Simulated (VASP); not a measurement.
# B15P16 (a cell with a defect) in VASP: electric field gradients with HSE06

Aim: the electric field gradients of B15P16 (a cell with a defect) with HSE06.

Everything below comes from runs of VASP 6.6.1. Logs are shortened: lines on timing, memory, paths and dates and some standing lists are left out, and cuts for length are marked.

## (1) The cell of the first run

The cell holds a defect, 31 atoms: a = 7.878 Å, b = 7.878 Å, c = 7.878 Å, α = 109.47°, β = 109.47°, γ = 109.47°.

## (2) Electric field gradients, HSE06, collinear spin

Input file POSCAR:

```
B15P16
1.0
   -4.5480984036      4.5480984036     -4.5480984036
    4.5480984036      4.5480984036      4.5480984036
    4.5480984036     -4.5480984036     -4.5480984036
B P
15 16
Direct
   -0.0021889026     -0.0067989382     -0.0013882377
    0.0014146336      0.2504811661      0.7513209330
   -0.0058743085      0.4985343552      0.5002733682
   -0.0016283238      0.7465580470      0.2503006266
    0.2487129094     -0.0013721634      0.7495848576
    0.2478789452      0.2475699475      0.4966683952
    0.2494284933      0.7464892566     -0.0007009888
    0.5032628077      0.0039489171      0.5039902723
    0.4959248886      0.2474614648      0.2486468607
    0.4995761965      0.4985518487     -0.0049117745
    0.4990322123      0.7496842712      0.7477949060
    0.7486320110     -0.0014795475      0.2495061712
    0.7501793663      0.2504856180      0.0022547768
    0.7486721859      0.4985489492      0.7494733003
    0.7471187533      0.7497485310      0.4998812558
   -0.0019926614     -0.0022171096      0.7489999025
   -0.0014038239      0.2487652161      0.5001588421
    0.0013844394      0.4984693737      0.2551410969
   -0.0019139780      0.7456673502     -0.0010315001
    0.2490232812     -0.0006819301      0.4996043713
    0.2429211738      0.2454990653      0.2434966734
    0.2544629895      0.4984091119      0.0021664506
    0.2483679183      0.7483115460      0.7498671858
    0.4987388217     -0.0007175944      0.2497910734
    0.4993456959      0.2487516501     -0.0006007413
    0.4992305649      0.4985248445      0.7471696143
    0.4959183232      0.7515486850      0.4966101571
    0.7482175565     -0.0021973943     -0.0011526743
    0.7509293745      0.2514178021      0.7518571196
    0.7463960034      0.4985614982      0.5000088635
    0.7491972251      0.7483853658      0.2492722363
```

Input file INCAR.step1:

```
ALGO     = Normal         # electronic algorithm
EDIFF    = 1E-5           # SCF threshold, eV
ENCUT    = 420            # plane-wave cutoff, eV
GGA      = PE             # functional
GGA_COMPAT= F            
ISIF     = 2              # what is computed and relaxed
ISMEAR   = -1             # smearing method
ISPIN    = 2              # spin polarisation
LASPH    = T              # aspherical terms in the spheres
LCHARG   = F              # write CHGCAR
LORBIT   = 11             # projections on sites
LREAL    = F              # projectors in reciprocal space
LWAVE    = T              # write WAVECAR
MAGMOM   = 0 0.01 0 0.01 0.02 0.01 0.01 0 0.01 0 0.01 0.02 0.01 0 0.01 0.01 0.01 0.07 0.01 0.01 0.08 0.08 0.01 0.01 0.01 0.01 0.07 0.01 0.01 0.01 0.01 # initial moments
NBANDS   = 88             # bands
NELECT   = 127.0        
NELM     = 200            # most SCF steps
NUPDOWN  = 1.0            # fixed moment
PREC     = Accurate       # precision mode
SIGMA    = 0.01           # smearing width, eV
```

Input file INCAR.step2:

```
ALGO     = Normal         # electronic algorithm
EDIFF    = 1E-8           # SCF threshold, eV
ENCUT    = 420            # plane-wave cutoff, eV
GGA      = PE             # functional
GGA_COMPAT= F            
HFSCREEN = 0.2079         # screening, 1/A
ISIF     = 2              # what is computed and relaxed
ISMEAR   = -1             # smearing method
ISPIN    = 2              # spin polarisation
ISTART   = 1            
LASPH    = T              # aspherical terms in the spheres
LCHARG   = F              # write CHGCAR
LEFG     = T            
LHFCALC  = T              # exact exchange
LORBIT   = 11             # projections on sites
LREAL    = F              # projectors in reciprocal space
LWAVE    = F              # write WAVECAR
MAGMOM   = 0 0.01 0 0.01 0.02 0.01 0.01 0 0.01 0 0.01 0.02 0.01 0 0.01 0.01 0.01 0.07 0.01 0.01 0.08 0.08 0.01 0.01 0.01 0.01 0.07 0.01 0.01 0.01 0.01 # initial moments
NBANDS   = 88             # bands
NELECT   = 127.0        
NELM     = 200            # most SCF steps
NUPDOWN  = 1.0            # fixed moment
PREC     = Accurate       # precision mode
PRECFOCK = Fast         
SIGMA    = 0.01           # smearing width, eV
```

Input file KPOINTS:

```
Automatic mesh
0
Gamma
  1 1 1
  0.25 0.25 0.25
```

Potentials or basis: VASP PAW PBE potentials, release 64 (B, P).

Launch:

```
> cat potpaw_PBE.64/B/POTCAR potpaw_PBE.64/P/POTCAR > POTCAR
> cp INCAR.step1 INCAR
> mpirun -np 1 vasp_std > vasp.out
> cp INCAR.step2 INCAR
> mpirun -np 1 vasp_std > vasp.out
```

OUTCAR:

```text
EDIFF = 1E-8
   ENCUT = 420
   GGA = PE
   HFSCREEN = 0.2079
   ISIF = 2
   ISMEAR = -1
   ISPIN = 2
   ISTART = 1
   LASPH = T
   LHFCALC = T
   LORBIT = 11
   LREAL = F
   NELECT = 127.0
   NELM = 200
   NUPDOWN = 1.0
   PREC = Accurate
   PRECFOCK = Fast

 ion  position               nearest neighbor table
   1  0.998  0.993  0.999-  21 1.95  19 1.95  16 1.98  28 1.98
   2  0.001  0.250  0.751-  17 1.97  22 1.97  16 1.98  29 1.98
   3  0.994  0.499  0.500-  18 1.95  30 1.95  23 1.98  17 1.98
   4  0.998  0.747  0.250-  31 1.97  18 1.98  20 1.98  19 1.98
   5  0.249  0.999  0.750-  25 1.97  16 1.97  23 1.97  20 1.97
   6  0.248  0.248  0.497-  20 1.97  17 1.98  21 1.98  26 1.98
[... 9 lines left out ...]
  16  0.998  0.998  0.749-  15 1.96   5 1.97   2 1.98   1 1.98
  17  0.999  0.249  0.500-   2 1.97  12 1.97   6 1.98   3 1.98
  18  0.001  0.498  0.255-   3 1.95  13 1.98   4 1.98
  19  0.998  0.746  0.999-   1 1.95  14 1.96   4 1.98   7 1.98
  20  0.249  0.999  0.500-   6 1.97   5 1.97   4 1.98   8 1.98
  21  0.243  0.245  0.243-   1 1.95   9 1.97   6 1.98
  22  0.254  0.498  0.002-  10 1.95   2 1.97   7 1.98
  23  0.248  0.748  0.750-   7 1.97   5 1.97  11 1.98   3 1.98
  24  0.499  0.999  0.250-   9 1.97  12 1.97   7 1.98   8 1.98
  25  0.499  0.249  0.999-  13 1.96   5 1.97   9 1.98  10 1.98
  26  0.499  0.499  0.747-  10 1.95  14 1.96   6 1.98  11 1.98
  27  0.496  0.752  0.497-   8 1.95  15 1.98  11 1.98
  28  0.748  0.998  0.999-  11 1.97  12 1.97  13 1.98   1 1.98
  29  0.751  0.251  0.752-   8 1.95  14 1.96  13 1.98   2 1.98
  30  0.746  0.499  0.500-   3 1.95  14 1.96   9 1.98  15 1.98
  31  0.749  0.748  0.249-   4 1.97  12 1.97  15 1.98  10 1.98

  LATTYP: Found a body centered cubic cell.
 ALAT       =     9.0961968072

  Lattice vectors:

 A1 = (  -4.5480984036,   4.5480984036,  -4.5480984036)
 A2 = (   4.5480984036,   4.5480984036,   4.5480984036)
 A3 = (   4.5480984036,  -4.5480984036,  -4.5480984036)

Analysis of symmetry for initial positions (statically):
=====================================================================
 Subroutine PRICEL returns:
 Original cell was already a primitive cell.

 Routine SETGRP: Setting up the symmetry group for a
 body centered cubic supercell.

 Subroutine GETGRP returns: Found  1 space group operations
 (whereof  1 operations were pure point group operations)
 out of a pool of 48 trial point group operations.

The static configuration has the point symmetry C_1 .

Analysis of symmetry for dynamics (positions and initial velocities):
=====================================================================
 Subroutine PRICEL returns:
 Original cell was already a primitive cell.

 Routine SETGRP: Setting up the symmetry group for a
 body centered cubic supercell.

 Subroutine GETGRP returns: Found  1 space group operations
 (whereof  1 operations were pure point group operations)
 out of a pool of 48 trial point group operations.

The dynamic configuration has the point symmetry C_1 .

Analysis of structural, dynamic, and magnetic symmetry:
=====================================================================
 Subroutine PRICEL returns:
 Original cell was already a primitive cell.

 Routine SETGRP: Setting up the symmetry group for a
 body centered cubic supercell.

 Subroutine GETGRP returns: Found  1 space group operations
 (whereof  1 operations were pure point group operations)
 out of a pool of 48 trial point group operations.

The overall configuration has the point symmetry C_1 .

 Subroutine INISYM returns: Found  1 space group operations
 (whereof  1 operations are pure point group operations),
[... 195 lines left out ...]
 k-point     1 :       0.2500    0.2500    0.2500
  band No.  band energies     occupation
      1      -9.2345      1.00000
      2      -9.2232      1.00000
      3      -9.2221      1.00000
      4      -8.6619      1.00000
      5      -6.4284      1.00000
      6      -6.4162      1.00000
[... 67 lines left out ...]
     74      10.3388      0.00000
     75      10.4005      0.00000
 Fermi energy:         7.6701411791

 spin component 2

 k-point     1 :       0.2500    0.2500    0.2500
  band No.  band energies     occupation
      1      -9.2078      1.00000
      2      -9.1911      1.00000
      3      -9.1903      1.00000
      4      -8.6012      1.00000
      5      -6.4064      1.00000
      6      -6.3956      1.00000
[... 67 lines left out ...]
     74      10.3775      0.00000
     75      10.4629      0.00000
 [bands above 75 left out]

------------------------ aborting loop because EDIFF is reached ----------------------------------------

  FORCE on cell =-STRESS in cart. coord.  units (eV):
  Direction    XX          YY          ZZ          XY          YZ          ZX
  --------------------------------------------------------------------------------------
  -------------------------------------------------------------------------------------
  Total       18.9554552     18.9372034     10.9059787     -0.0045640     -0.2823118      0.1021565
  in kB       80.7040356     80.6263273     46.4328863     -0.0194314     -1.2019600      0.4349379
  external PRESSURE =      69.2544164 kB  Pullay stress =       0.0000000 kB

 VOLUME and BASIS-vectors are now :
 -----------------------------------------------------------------------------
  energy-cutoff  :      420.00
  volume of cell :      376.31
      direct lattice vectors                 reciprocal lattice vectors
    -4.548098404  4.548098404 -4.548098404     0.000000000  0.109936056 -0.109936056
     4.548098404  4.548098404  4.548098404     0.109936056  0.109936056  0.000000000
     4.548098404 -4.548098404 -4.548098404     0.109936056  0.000000000 -0.109936056

 POSITION                                       TOTAL-FORCE (eV/Angst)
 -----------------------------------------------------------------------------------
      4.52082      4.51353     -4.56275         0.008657      0.012104     -0.013056
      4.54986     -2.27143     -2.28430        -0.002843      0.002894      0.002334
      0.02129      4.51347     -4.52929        -0.008304      0.007482      0.021138
     -0.00688      6.79772     -2.28367         0.003134     -0.007222     -0.000057
      6.81987      2.26384      0.00150         0.003822     -0.000472      0.004893
      2.25749     -0.00555     -2.26030         0.002016      0.003052      0.004464
[... 23 lines left out ...]
      1.14691      3.38810     -3.40127         0.015311     -0.010831     -0.020846
      1.13002      5.67744     -1.13741         0.003869      0.006552      0.012268
 -----------------------------------------------------------------------------------
    total drift:                                0.000026     -0.000288      0.000001

  FREE ENERGIE OF THE ION-ELECTRON SYSTEM (eV)
  ---------------------------------------------------
  free  energy   TOTEN  =      -208.6535369673 eV

  energy  without entropy=     -208.6535369673  energy(sigma->0) =     -208.65353697

 Electric field gradients (V/A^2)
---------------------------------------------------------------------
 ion       V_xx      V_yy      V_zz      V_xy      V_xz      V_yz
---------------------------------------------------------------------
   1       0.082     0.074    -0.156    -2.655     1.646     1.644
   2       0.222    -0.918     0.697    -1.475     1.006     1.524
   3       0.074     0.076    -0.150     2.745     1.641    -1.640
   4       0.205    -0.895     0.690    -1.465    -1.171    -1.533
   5      -0.200     1.727    -1.527    -0.015     0.012     0.165
   6      -0.928     0.219     0.709     1.413     1.471    -0.999
[... 23 lines left out ...]
  30       0.544     0.513    -1.057     2.357    -3.546     3.379
  31       2.565    -5.544     2.979     4.160     2.632     2.430
---------------------------------------------------------------------

 Electric field gradients after diagonalization (V/A^2)
 (convention: |V_zz| > |V_xx| > |V_yy|)
----------------------------------------------------------------------
 ion       V_xx      V_yy      V_zz     asymmetry (V_yy - V_xx)/ V_zz
----------------------------------------------------------------------
   1       2.733     1.256    -3.989       0.370
   2       1.634     1.231    -2.865       0.141
   3       2.820     1.231    -4.050       0.392
   4       1.727     1.208    -2.935       0.177
   5      -1.535    -0.200     1.735       0.770
   6       1.614     1.170    -2.785       0.159
[... 23 lines left out ...]
  30       3.485     2.870    -6.355       0.097
  31       7.127     0.328    -7.455       0.912
----------------------------------------------------------------------

           NMR quadrupolar parameters

 Cq : quadrupolar parameter    Cq=e*Q*V_zz/h
 eta: asymmetry parameters     (V_yy - V_xx)/ V_zz
 Q  : nuclear electric quadrupole moment in mb (millibarn)
----------------------------------------------------------------------
 ion       Cq(MHz)       eta       Q (mb)
----------------------------------------------------------------------
   1      -0.010       0.370       1.000
   2      -0.007       0.141       1.000
   3      -0.010       0.392       1.000
   4      -0.007       0.177       1.000
   5       0.004       0.770       1.000
   6      -0.007       0.159       1.000
[... 23 lines left out ...]
  30      -0.015       0.097       1.000
  31      -0.018       0.912       1.000
----------------------------------------------------------------------

 total charge

# of ion       s       p       d       tot
------------------------------------------
    1        0.662   1.295   0.000   1.957
    2        0.660   1.276   0.000   1.936
    3        0.662   1.294   0.000   1.956
    4        0.660   1.276   0.000   1.936
    5        0.664   1.294   0.000   1.958
    6        0.660   1.276   0.000   1.935
[... 23 lines left out ...]
   30        0.988   1.617   0.000   2.605
   31        0.990   1.608   0.000   2.599
--------------------------------------------------
tot         25.864  44.908   0.000  70.773

 magnetization (x)

# of ion       s       p       d       tot
------------------------------------------
    1       -0.001  -0.004   0.000  -0.005
    2        0.000   0.009   0.000   0.009
    3       -0.001  -0.004   0.000  -0.005
    4        0.000   0.009   0.000   0.009
    5        0.001   0.017   0.000   0.017
    6        0.000   0.009   0.000   0.010
[... 23 lines left out ...]
   30        0.002   0.005   0.000   0.006
   31        0.000   0.009   0.000   0.009
--------------------------------------------------
tot          0.070   0.512   0.000   0.582
```

Wall time 21 min (1 thread of Intel Xeon 8259CL, shared host); peak memory 0.66 GiB.

What came out:

```
Free energy                                           : -208.6535 eV
Largest force                                         : 0.116 eV/Å
Net moment                                            : 1.00 μB per cell
Site moments                                          : B -0.01, +0.01, +0.02, +0.00 (each value once); P +0.01, +0.09, +0.10, +0.11 (each value once) μB
Largest electric field gradient by atom               : B -4.0, -2.9, +1.7, -2.8, -3.0, +0.9 (each value once); P -7.3, +7.1, -65.1, -5.6, +7.4, -60.3, -58.9, +7.0, -7.4, -5.3, -63.8, -6.1, -6.4, -7.5 (each value once) V/Å²
Valence electrons inside the program's atomic spheres : B 1.96, 1.94, 1.99 (each value once); P 2.60, 2.59, 2.58 (each value once)
```

Forces in eV/Å, atoms in the order of the input:
```
B    0.009  0.012 -0.013
B   -0.003  0.003  0.002
B   -0.008  0.007  0.021
B    0.003 -0.007  0.000
B    0.004  0.000  0.005
B    0.002  0.003  0.004
B    0.007  0.002 -0.003
B   -0.003 -0.016 -0.020
B    0.004  0.000  0.005
B    0.008 -0.009  0.014
B   -0.004 -0.005  0.005
B    0.000  0.001 -0.001
B    0.006  0.006 -0.006
B    0.003 -0.002 -0.001
B    0.004 -0.006  0.008
P   -0.006 -0.002 -0.019
P    0.004  0.000  0.016
P    0.069 -0.086  0.029
P   -0.008 -0.007  0.013
P   -0.008 -0.003 -0.006
P   -0.083 -0.073 -0.028
P   -0.081  0.076  0.016
P   -0.002 -0.001  0.005
P   -0.003  0.004 -0.014
P   -0.009 -0.008  0.010
P    0.000  0.015 -0.007
P    0.062  0.091 -0.037
P    0.008 -0.001 -0.007
P    0.006  0.011  0.016
P    0.015 -0.011 -0.021
P    0.004  0.007  0.012
```

Electric field gradients, principal values (V/Å²):
```csv
atom,least,middle,greatest (by size)
1 B,1.256,2.733,-3.989
2 B,1.231,1.634,-2.865
3 B,1.231,2.820,-4.050
4 B,1.208,1.727,-2.935
5 B,-0.200,-1.535,1.735
6 B,1.170,1.614,-2.785
7 B,1.179,1.620,-2.799
8 B,1.236,2.794,-4.030
9 B,1.239,1.663,-2.901
10 B,1.267,2.692,-3.959
11 B,1.178,1.693,-2.872
12 B,-0.200,-1.530,1.730
13 B,1.212,1.760,-2.972
14 B,-0.460,-0.464,0.924
15 B,1.231,1.734,-2.966
16 P,0.426,6.879,-7.305
17 P,-0.281,-6.851,7.132
18 P,30.771,34.331,-65.102
19 P,2.544,3.028,-5.572
20 P,-0.343,-7.037,7.380
21 P,28.225,32.119,-60.343
22 P,27.568,31.325,-58.893
23 P,-0.499,-6.892,7.391
24 P,-0.036,-6.951,6.987
25 P,0.501,6.925,-7.425
26 P,2.550,2.783,-5.333
27 P,30.043,33.763,-63.806
28 P,0.101,7.241,-7.343
29 P,2.766,3.350,-6.116
30 P,2.870,3.485,-6.355
31 P,0.328,7.127,-7.455
```

Caveat: the k points lie up to 0.98 Å⁻¹ apart; the cell carries a net charge on a neutralising background, which shifts energy and pressure; the cell is charged against a uniform background, so pressure and absolute levels hang on convention; without QUAD_EFG the Cq values of the log hold for a quadrupole moment of 1 mb, not for the nuclei; the PAW data sets were made with another functional, which shifts forces and pressure a little; the total moment is fixed, so each spin has its own Fermi level.
